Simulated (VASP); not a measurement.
# SrTl2 (P6_3/mmc) in VASP: a series of runs

Runs on SrTl2. Level: r2SCAN. Tasks: single point.

Everything below comes from runs of VASP 6.6.1. Logs are shortened: lines on timing, memory, paths and dates and some standing lists are left out, and cuts for length are marked.

## (1) The cell of the first run

It takes space group P6_3/mmc (No. 194, hexagonal). The conventional cell has a = 5.057 Å, b = 5.057 Å, c = 8.216 Å, α = 90.00°, β = 90.00°, γ = 120.00°. Within 4.4 Å of Sr (site symmetry -6m2) lie 12 Tl at 3.36 to 3.81 Å and 2 Sr at 4.11 Å. Tl (site symmetry 3m) has 4 Tl at 3.03 to 3.31 Å and 6 Sr at 3.36 to 3.81 Å within 4.0 Å.

## (2) Single point, r2SCAN

Contents of POSCAR:

```
SrTl2
1.0
    5.0571774963      0.0000000000      0.0000000000
   -2.5285887481      4.3796441832      0.0000000000
    0.0000000000      0.0000000000      8.2160877500
Sr Tl
2 4
Direct
    0.0000000000      0.0000000000      0.2500000000
    0.0000000000      0.0000000000      0.7500000000
    0.3333333333      0.6666666667      0.4512148847
    0.6666666667      0.3333333333      0.9512148847
    0.3333333333      0.6666666667      0.0487851153
    0.6666666667      0.3333333333      0.5487851153
```

Contents of INCAR.step1:

```
PREC = Accurate ; ENCUT = 520
ISMEAR = -1 ; SIGMA = 0.1
LREAL = False ; LASPH = True
NELM = 60 ; NBANDS = 45
GGA = PE ; ALGO = Normal
EDIFF = 1E-4 ; LWAVE = True
LCHARG = False
```

Contents of INCAR.step2:

```
PREC = Accurate ; ENCUT = 520
EDIFF = 1E-7 ; ISMEAR = -1
SIGMA = 0.1 ; LREAL = False
LASPH = True ; NELM = 60
ALGO = Normal ; ISIF = 2
LWAVE = False ; LCHARG = True
METAGGA = R2SCAN ; LMIXTAU = True
LELF = True ; LVHAR = True
NBANDS = 45 ; ISTART = 1
```

Contents of KPOINTS:

```
regular mesh
0
Gamma
  8 8 4
```

Potentials or basis: VASP PAW PBE potentials, release 64 (Sr_sv, Tl_d).

On the command line:

```console
$ cat potpaw_PBE.64/Sr_sv/POTCAR potpaw_PBE.64/Tl_d/POTCAR > POTCAR
$ cp INCAR.step1 INCAR
$ mpirun -np 1 vasp_std > vasp.out
$ cp INCAR.step2 INCAR
$ mpirun -np 1 vasp_std > vasp.out
```

OUTCAR:

```text
PREC = Accurate
   ENCUT = 520
   EDIFF = 1E-7
   ISMEAR = -1
   LREAL = False
   LASPH = True
   NELM = 60
   ISIF = 2
   METAGGA = R2SCAN
   ISTART = 1

 ion  position               nearest neighbor table
   1  0.000  0.000  0.250-   3 3.36   5 3.36   3 3.36   5 3.36   3 3.36   5 3.36   4 3.81   6 3.81
                             4 3.81   6 3.81   4 3.81   6 3.81   2 4.11   2 4.11
   2  0.000  0.000  0.750-   4 3.36   6 3.36   4 3.36   6 3.36   4 3.36   6 3.36   5 3.81   3 3.81
                             3 3.81   5 3.81   3 3.81   5 3.81   1 4.11   1 4.11
   3  0.333  0.667  0.451-   6 3.03   6 3.03   6 3.03   5 3.31   1 3.36   1 3.36   1 3.36   2 3.81
                             2 3.81   2 3.81
   4  0.667  0.333  0.951-   5 3.03   5 3.03   5 3.03   6 3.31   2 3.36   2 3.36   2 3.36   1 3.81
                             1 3.81   1 3.81
   5  0.333  0.667  0.049-   4 3.03   4 3.03   4 3.03   3 3.31   1 3.36   1 3.36   1 3.36   2 3.81
                             2 3.81   2 3.81
   6  0.667  0.333  0.549-   3 3.03   3 3.03   3 3.03   4 3.31   2 3.36   2 3.36   2 3.36   1 3.81
                             1 3.81   1 3.81

  LATTYP: Found a hexagonal cell.
 ALAT       =     5.0571774963
 C/A-ratio  =     1.6246389920

  Lattice vectors:

 A1 = (   5.0571774963,   0.0000000000,   0.0000000000)
 A2 = (  -2.5285887481,   4.3796441832,   0.0000000000)
 A3 = (   0.0000000000,   0.0000000000,   8.2160877500)

Analysis of symmetry for initial positions (statically):
=====================================================================
 Subroutine PRICEL returns:
 Original cell was already a primitive cell.

 Routine SETGRP: Setting up the symmetry group for a
 hexagonal supercell.

 Subroutine GETGRP returns: Found 24 space group operations
 (whereof 12 operations were pure point group operations)
 out of a pool of 24 trial point group operations.

The static configuration has the point symmetry D_3d.
 The point group associated with its full space group is D_6h.

Analysis of symmetry for dynamics (positions and initial velocities):
=====================================================================
 Subroutine PRICEL returns:
 Original cell was already a primitive cell.

 Routine SETGRP: Setting up the symmetry group for a
 hexagonal supercell.

 Subroutine GETGRP returns: Found 24 space group operations
 (whereof 12 operations were pure point group operations)
 out of a pool of 24 trial point group operations.

The dynamic configuration has the point symmetry D_3d.
 The point group associated with its full space group is D_6h.

 Subroutine INISYM returns: Found 24 space group operations
 (whereof 12 operations are pure point group operations),
 and found     1 'primitive' translations

----------------------------------------------------------------------------------------

                                     Primitive cell

  volume of cell :     181.9752

  direct lattice vectors                    reciprocal lattice vectors
     5.057177496  0.000000000  0.000000000     0.197738759  0.114164525  0.000000000
    -2.528588748  4.379644183  0.000000000     0.000000000  0.228329051  0.000000000
     0.000000000  0.000000000  8.216087750     0.000000000  0.000000000  0.121712429

  length of vectors
     5.057177496  5.057177496  8.216087750     0.228329051  0.228329051  0.121712429

  position of ions in fractional coordinates (direct lattice)
     0.000000000  0.000000000  0.250000000
     0.000000000  0.000000000  0.750000000
     0.333333333  0.666666667  0.451214885
     0.666666667  0.333333333  0.951214885
     0.333333333  0.666666667  0.048785115
     0.666666667  0.333333333  0.548785115

  ion indices of the primitive-cell ions
   primitive index   ion index
                 1           1
                 2           2
                 3           3
                 4           4
                 5           5
                 6           6

----------------------------------------------------------------------------------------

 KPOINTS: regular mesh

Automatic generation of k-mesh.
 Grid dimensions read from file:
 generate k-points for:    8    8    4

 Generating k-lattice:

  Cartesian coordinates                     Fractional coordinates (reciprocal lattice)
     0.024717345  0.014270566  0.000000000     0.125000000  0.000000000  0.000000000
     0.000000000  0.028541131  0.000000000     0.000000000  0.125000000  0.000000000
     0.000000000  0.000000000  0.030428107     0.000000000  0.000000000  0.250000000

  Length of vectors
     0.028541131  0.028541131  0.030428107

  Shift w.r.t. Gamma in fractional coordinates (k-lattice)
     0.000000000  0.000000000  0.000000000

 Subroutine IBZKPT returns following result:
 ===========================================

 Found     30 irreducible k-points:

 Following reciprocal coordinates:
            Coordinates               Weight
  0.000000  0.000000  0.000000      1.000000
  0.125000  0.000000  0.000000      6.000000
  0.250000  0.000000  0.000000      6.000000
  0.375000  0.000000  0.000000      6.000000
  0.500000  0.000000  0.000000      3.000000
  0.125000  0.125000  0.000000      6.000000
[... 16 lines left out ...]
  0.250000  0.000000  0.500000      6.000000
  0.375000  0.000000  0.500000      6.000000
 [... further k-points ...]
   k-points           NKPTS =     30   k-points in BZ     NKDIM =     30   number of bands    NBANDS=     45
   number of dos      NEDOS =    301   number of ions     NIONS =      6
   total plane-waves  NPLWV = 102400
   dimension x,y,z NGX =    40 NGY =   40 NGZ =   64
   dimension x,y,z NGXF=    80 NGYF=   80 NGZF=  128
   ions per type =               2   4
   NGX,Y,Z   is equivalent  to a cutoff of  13.15, 13.15, 12.95 a.u.
   NGXF,Y,Z  is equivalent  to a cutoff of  26.30, 26.30, 25.90 a.u.
 SYSTEM =  unknown system
   PREC   = accura    normal or accurate (medium, high low for compatibility)
   ISTART =      1    job   : 0-new  1-cont  2-samecut
   ICHARG =      0    charge: 1-file 2-atom 10-const
   ISPIN  =      1    spin polarized calculation?
   LNONCOLLINEAR =      F non collinear calculations
   LSORBIT =      F    spin-orbit coupling
   LASPH  =      T    aspherical Exc in radial PAW
   ENCUT  =  520.0 eV  38.22 Ry    6.18 a.u.   9.40  9.40 15.28*2*pi/ulx,y,z
   NELM   =     60;   NELMIN=  2; NELMDL=  0     # of ELM steps
   EDIFF  = 0.1E-06   stopping-criterion for ELM
   LREAL  =      F    real-space projection
   EDIFFG = 0.1E-05   stopping-criterion for IOM
   NSW    =      0    number of steps for IOM
   IBRION =     -1    ionic relax: 0-MD 1-quasi-New 2-CG
   NFREE  =      0    steps in history (QN), initial steepest desc. (CG)
   ISIF   =      2    stress and relaxation
   ISYM   =      2    0-nonsym 1-usesym 2-fastsym
   POTIM  = 0.5000    time-step for ionic-motion
   TEBEG  =    0.0;   TEEND  =   0.0 temperature during run
   PSTRESS=    0.0 pullay stress
   NELECT =      72.0000    total number of electrons
   NUPDOWN=      -1.0000    fix difference up-down
   EMIN   =  10.00;   EMAX   =-10.00  energy-range for DOS
   EFERMI =   0.00;   METHOD = LEGACY
   ISMEAR =    -1;   SIGMA  =   0.10  broadening in eV -4-tet -1-fermi 0-gaus
   EFERMI_NEDOS =   21; number of points for ismear=-14 and -15
   IALGO  =     38    algorithm
   IMIX   =      4    mixing-type and parameters
     AMIX     =   0.40;   BMIX     =  1.00
     AMIX_MAG =   1.60;   BMIX_MAG =  1.00
  volume/ion in A,a.u.               =      30.33       204.67
  Fermi-wavevector in a.u.,A,eV,Ry     =   1.201845  2.271157 19.652668  1.444430
  Thomas-Fermi vector in A             =   2.337642
   LORBIT       =      0    0 simple, 1 ext, 2 COOP (PROOUT), +10 PAW based schemes
   METAGGA = R2SCAN    functional components
   LHFCALC =     F    Hartree Fock is set to
   AEXX    =    0.0000 exact exchange contribution
   IVDW    =     0    specifies the selected vdW correction
   LEPSILON=     F    determine dielectric tensor
   LRPA    =     F    only Hartree local field effects (RPA)
 non-spin polarized calculation
  energy-cutoff  :      520.00
  volume of cell :      181.98
 maximum number of plane-waves:      4920
 NGX is ok and might be reduce to    40
   NGX = 19   NGY = 19   NGZ = 31

 number of electron      72.0000002 magnetization

 Free energy of the ion-electron system (eV)
  ---------------------------------------------------
  ext. energy  EPLUGINS =         0.00000000
  ---------------------------------------------------
  free energy    TOTEN  =      -245.58689130 eV

  energy without entropy =     -245.54573098  energy(sigma->0) =     -245.56631114

 E-fermi :   5.5760     XC(G=0): -10.2952

 val. band max:        5.4037181262   @ k =   0.1250   0.0000   0.2500
 cond. band min:       5.5804140094   @ k =   0.3750   0.0000   0.2500
 fundamental gap:      0.1766958831
 Fermi energy:         5.5760094950

 k-point     1 :       0.0000    0.0000    0.0000
  band No.  band energies     occupation
      1     -32.0306      2.00000
      2     -32.0221      2.00000
      3     -13.5820      2.00000
      4     -13.4507      2.00000
      5     -13.4507      2.00000
      6     -13.4303      2.00000
[... 37 lines left out ...]
     44       8.2098      0.00000
     45       9.3369      0.00000

 k-point     2 :       0.1250    0.0000    0.0000
  band No.  band energies     occupation
      1     -32.0305      2.00000
      2     -32.0220      2.00000
      3     -13.5795      2.00000
      4     -13.4573      2.00000
      5     -13.4515      2.00000
      6     -13.4346      2.00000
[... 37 lines left out ...]
     44       8.4447      0.00000
     45       9.2934      0.00000

 k-point     3 :       0.2500    0.0000    0.0000
  band No.  band energies     occupation
      1     -32.0301      2.00000
      2     -32.0217      2.00000
      3     -13.5735      2.00000
      4     -13.4728      2.00000
      5     -13.4533      2.00000
      6     -13.4449      2.00000
[... 997 lines left out ...]
     44       8.9044      0.00000
     45       9.9608      0.00000

 k-point    24 :       0.3750    0.0000    0.5000
  band No.  band energies     occupation
      1     -32.0255      2.00000
      2     -32.0255      2.00000
      3     -13.4860      2.00000
      4     -13.4860      2.00000
      5     -13.4710      2.00000
      6     -13.4710      2.00000
[... 37 lines left out ...]
     44       9.3922      0.00000
     45      10.1139      0.00000

 [... further k-points ...]

------------------------ aborting loop because EDIFF is reached ----------------------------------------

  FORCE on cell =-STRESS in cart. coord.  units (eV):
  Direction    XX          YY          ZZ          XY          YZ          ZX
  --------------------------------------------------------------------------------------
  -------------------------------------------------------------------------------------
  Total        1.8985086      1.8985086      1.4478213      0.0000000      0.0000000      0.0000000
  in kB       16.7151801     16.7151801     12.7471608      0.0000000      0.0000000      0.0000000
  external PRESSURE =      15.3925070 kB  Pullay stress =       0.0000000 kB

 VOLUME and BASIS-vectors are now :
 -----------------------------------------------------------------------------
  energy-cutoff  :      520.00
  volume of cell :      181.98
      direct lattice vectors                 reciprocal lattice vectors
     5.057177496  0.000000000  0.000000000     0.197738759  0.114164525  0.000000000
    -2.528588748  4.379644183  0.000000000     0.000000000  0.228329051  0.000000000
     0.000000000  0.000000000  8.216087750     0.000000000  0.000000000  0.121712429

 POSITION                                       TOTAL-FORCE (eV/Angst)
 -----------------------------------------------------------------------------------
      0.00000      0.00000      2.05402        -0.000000     -0.000000      0.000000
      0.00000      0.00000      6.16207        -0.000000      0.000000     -0.000000
     -0.00000      2.91976      3.70722        -0.000000     -0.000000     -0.000589
      2.52859      1.45988      7.81526         0.000000     -0.000000     -0.000589
     -0.00000      2.91976      0.40082         0.000000      0.000000      0.000589
      2.52859      1.45988      4.50887        -0.000000      0.000000      0.000589
 -----------------------------------------------------------------------------------
    total drift:                                0.000000     -0.000000     -0.000000

  FREE ENERGIE OF THE ION-ELECTRON SYSTEM (eV)
  ---------------------------------------------------
  free  energy   TOTEN  =      -245.5868913026 eV

  energy  without entropy=     -245.5457309817  energy(sigma->0) =     -245.56631114
```

Run time: 20 min. Hardware: 1 thread of Intel Xeon Platinum 8259CL at 2.50GHz (Skylake/Cascade Lake), shared host; peak memory 0.48 GiB.

What came out:

```
Free energy            : -245.5869 eV
Pressure               : 1.5 GPa
Band gap on the k mesh : zero (bands 36 and 37 overlap by 0.80 eV)
```

Levels at points of the mesh, in eV from the Fermi level:
```csv
k point,band 34,band 35,band 36,band 37,band 38,band 39
"(0.00, 0.00, 0.00)",-1.07,-1.05,0.51,0.89,0.89,1.33
"(0.50, 0.00, 0.00)",-1.55,-1.47,-1.46,0.10,0.64,2.51
"(0.00, 0.00, 0.50)",-0.41,-0.41,-0.41,-0.29,-0.29,1.84
"(0.50, 0.00, 0.50)",-1.46,-1.29,-1.29,0.62,0.62,1.05
```

Caveat: the PAW data sets were made with another functional, which shifts forces and pressure a little; spin-orbit coupling is left out, which moves the levels of the heavy elements.

## (3) Single point, r2SCAN

This run uses another cell than the first one, of 30.96 Å³/atom.

Contents of POSCAR:

```
SrTl2
1.0
    5.0920556821      0.0000000000      0.0000000000
   -2.5460278410      4.4098495782      0.0000000000
    0.0000000000      0.0000000000      8.2727522100
Sr Tl
2 4
Direct
    0.0000000000      0.0000000000      0.2500000000
    0.0000000000      0.0000000000      0.7500000000
    0.3333333333      0.6666666667      0.4507345000
    0.6666666667      0.3333333333      0.9507345000
    0.3333333333      0.6666666667      0.0492655000
    0.6666666667      0.3333333333      0.5492655000
```

Edit INCAR.step1 of step 2 so:

```diff
@@ -3,3 +3,3 @@
 LREAL = False ; LASPH = True
-NELM = 60 ; NBANDS = 45
+NELM = 100 ; NBANDS = 45
 GGA = PE ; ALGO = Normal
```

Contents of INCAR.step2:

```
PREC = Accurate ; ENCUT = 520
EDIFF = 1E-6 ; ISMEAR = -1
SIGMA = 0.1 ; LREAL = False
LASPH = True ; NELM = 100
ALGO = Normal ; ISIF = 2
LWAVE = False ; LCHARG = True
METAGGA = R2SCAN ; LMIXTAU = True
LELF = True ; LVHAR = True
NBANDS = 45 ; ISTART = 1
```

Contents of KPOINTS:

```
Automatic mesh
0
Gamma
  8 8 4
```

Potentials or basis: VASP PAW PBE potentials, release 64 (Sr_sv, Tl_d).

On the command line:

```console
$ cat potpaw_PBE.64/Sr_sv/POTCAR potpaw_PBE.64/Tl_d/POTCAR > POTCAR
$ cp INCAR.step1 INCAR
$ mpirun -np 1 vasp_std > vasp.out
$ cp INCAR.step2 INCAR
$ mpirun -np 1 vasp_std > vasp.out
```

It took 17 min on 1 thread of Intel Xeon Platinum 8259CL at 2.50GHz (Skylake/Cascade Lake), shared host; peak memory 0.48 GiB.

The run converged. Its results:

```yaml
Free_energy: -245.6148 eV
Pressure: 0.7 GPa
Largest_force: 0.010 eV/Å
Band_gap_on_the_k_mesh: zero (bands 36 and 37 overlap by 0.81 eV)
```

Forces in eV/Å, atoms in the order of the input:
```
Sr   0.000  0.000  0.000
Sr   0.000  0.000  0.000
Tl   0.000  0.000  0.010
Tl   0.000  0.000  0.010
Tl   0.000  0.000 -0.010
Tl   0.000  0.000 -0.010
```

Stress tensor (GPa, compression positive):
```
0.76 0.00 0.00
0.00 0.76 0.00
0.00 0.00 0.66
```

Levels at points of the mesh, in eV from the Fermi level:
```csv
k point,band 34,band 35,band 36,band 37,band 38,band 39
"(0.00, 0.00, 0.00)",-1.03,-1.03,0.52,0.90,0.90,1.34
"(0.50, 0.00, 0.00)",-1.50,-1.42,-1.41,0.11,0.61,2.49
"(0.00, 0.00, 0.50)",-0.38,-0.38,-0.38,-0.29,-0.29,1.83
"(0.50, 0.00, 0.50)",-1.41,-1.27,-1.27,0.58,0.58,1.06
```

Caveat: the PAW data sets were made with another functional, which shifts forces and pressure a little; spin-orbit coupling is left out, which moves the levels of the heavy elements.

The gap in the log of VASP goes by the Fermi energy; the results here count the filled bands.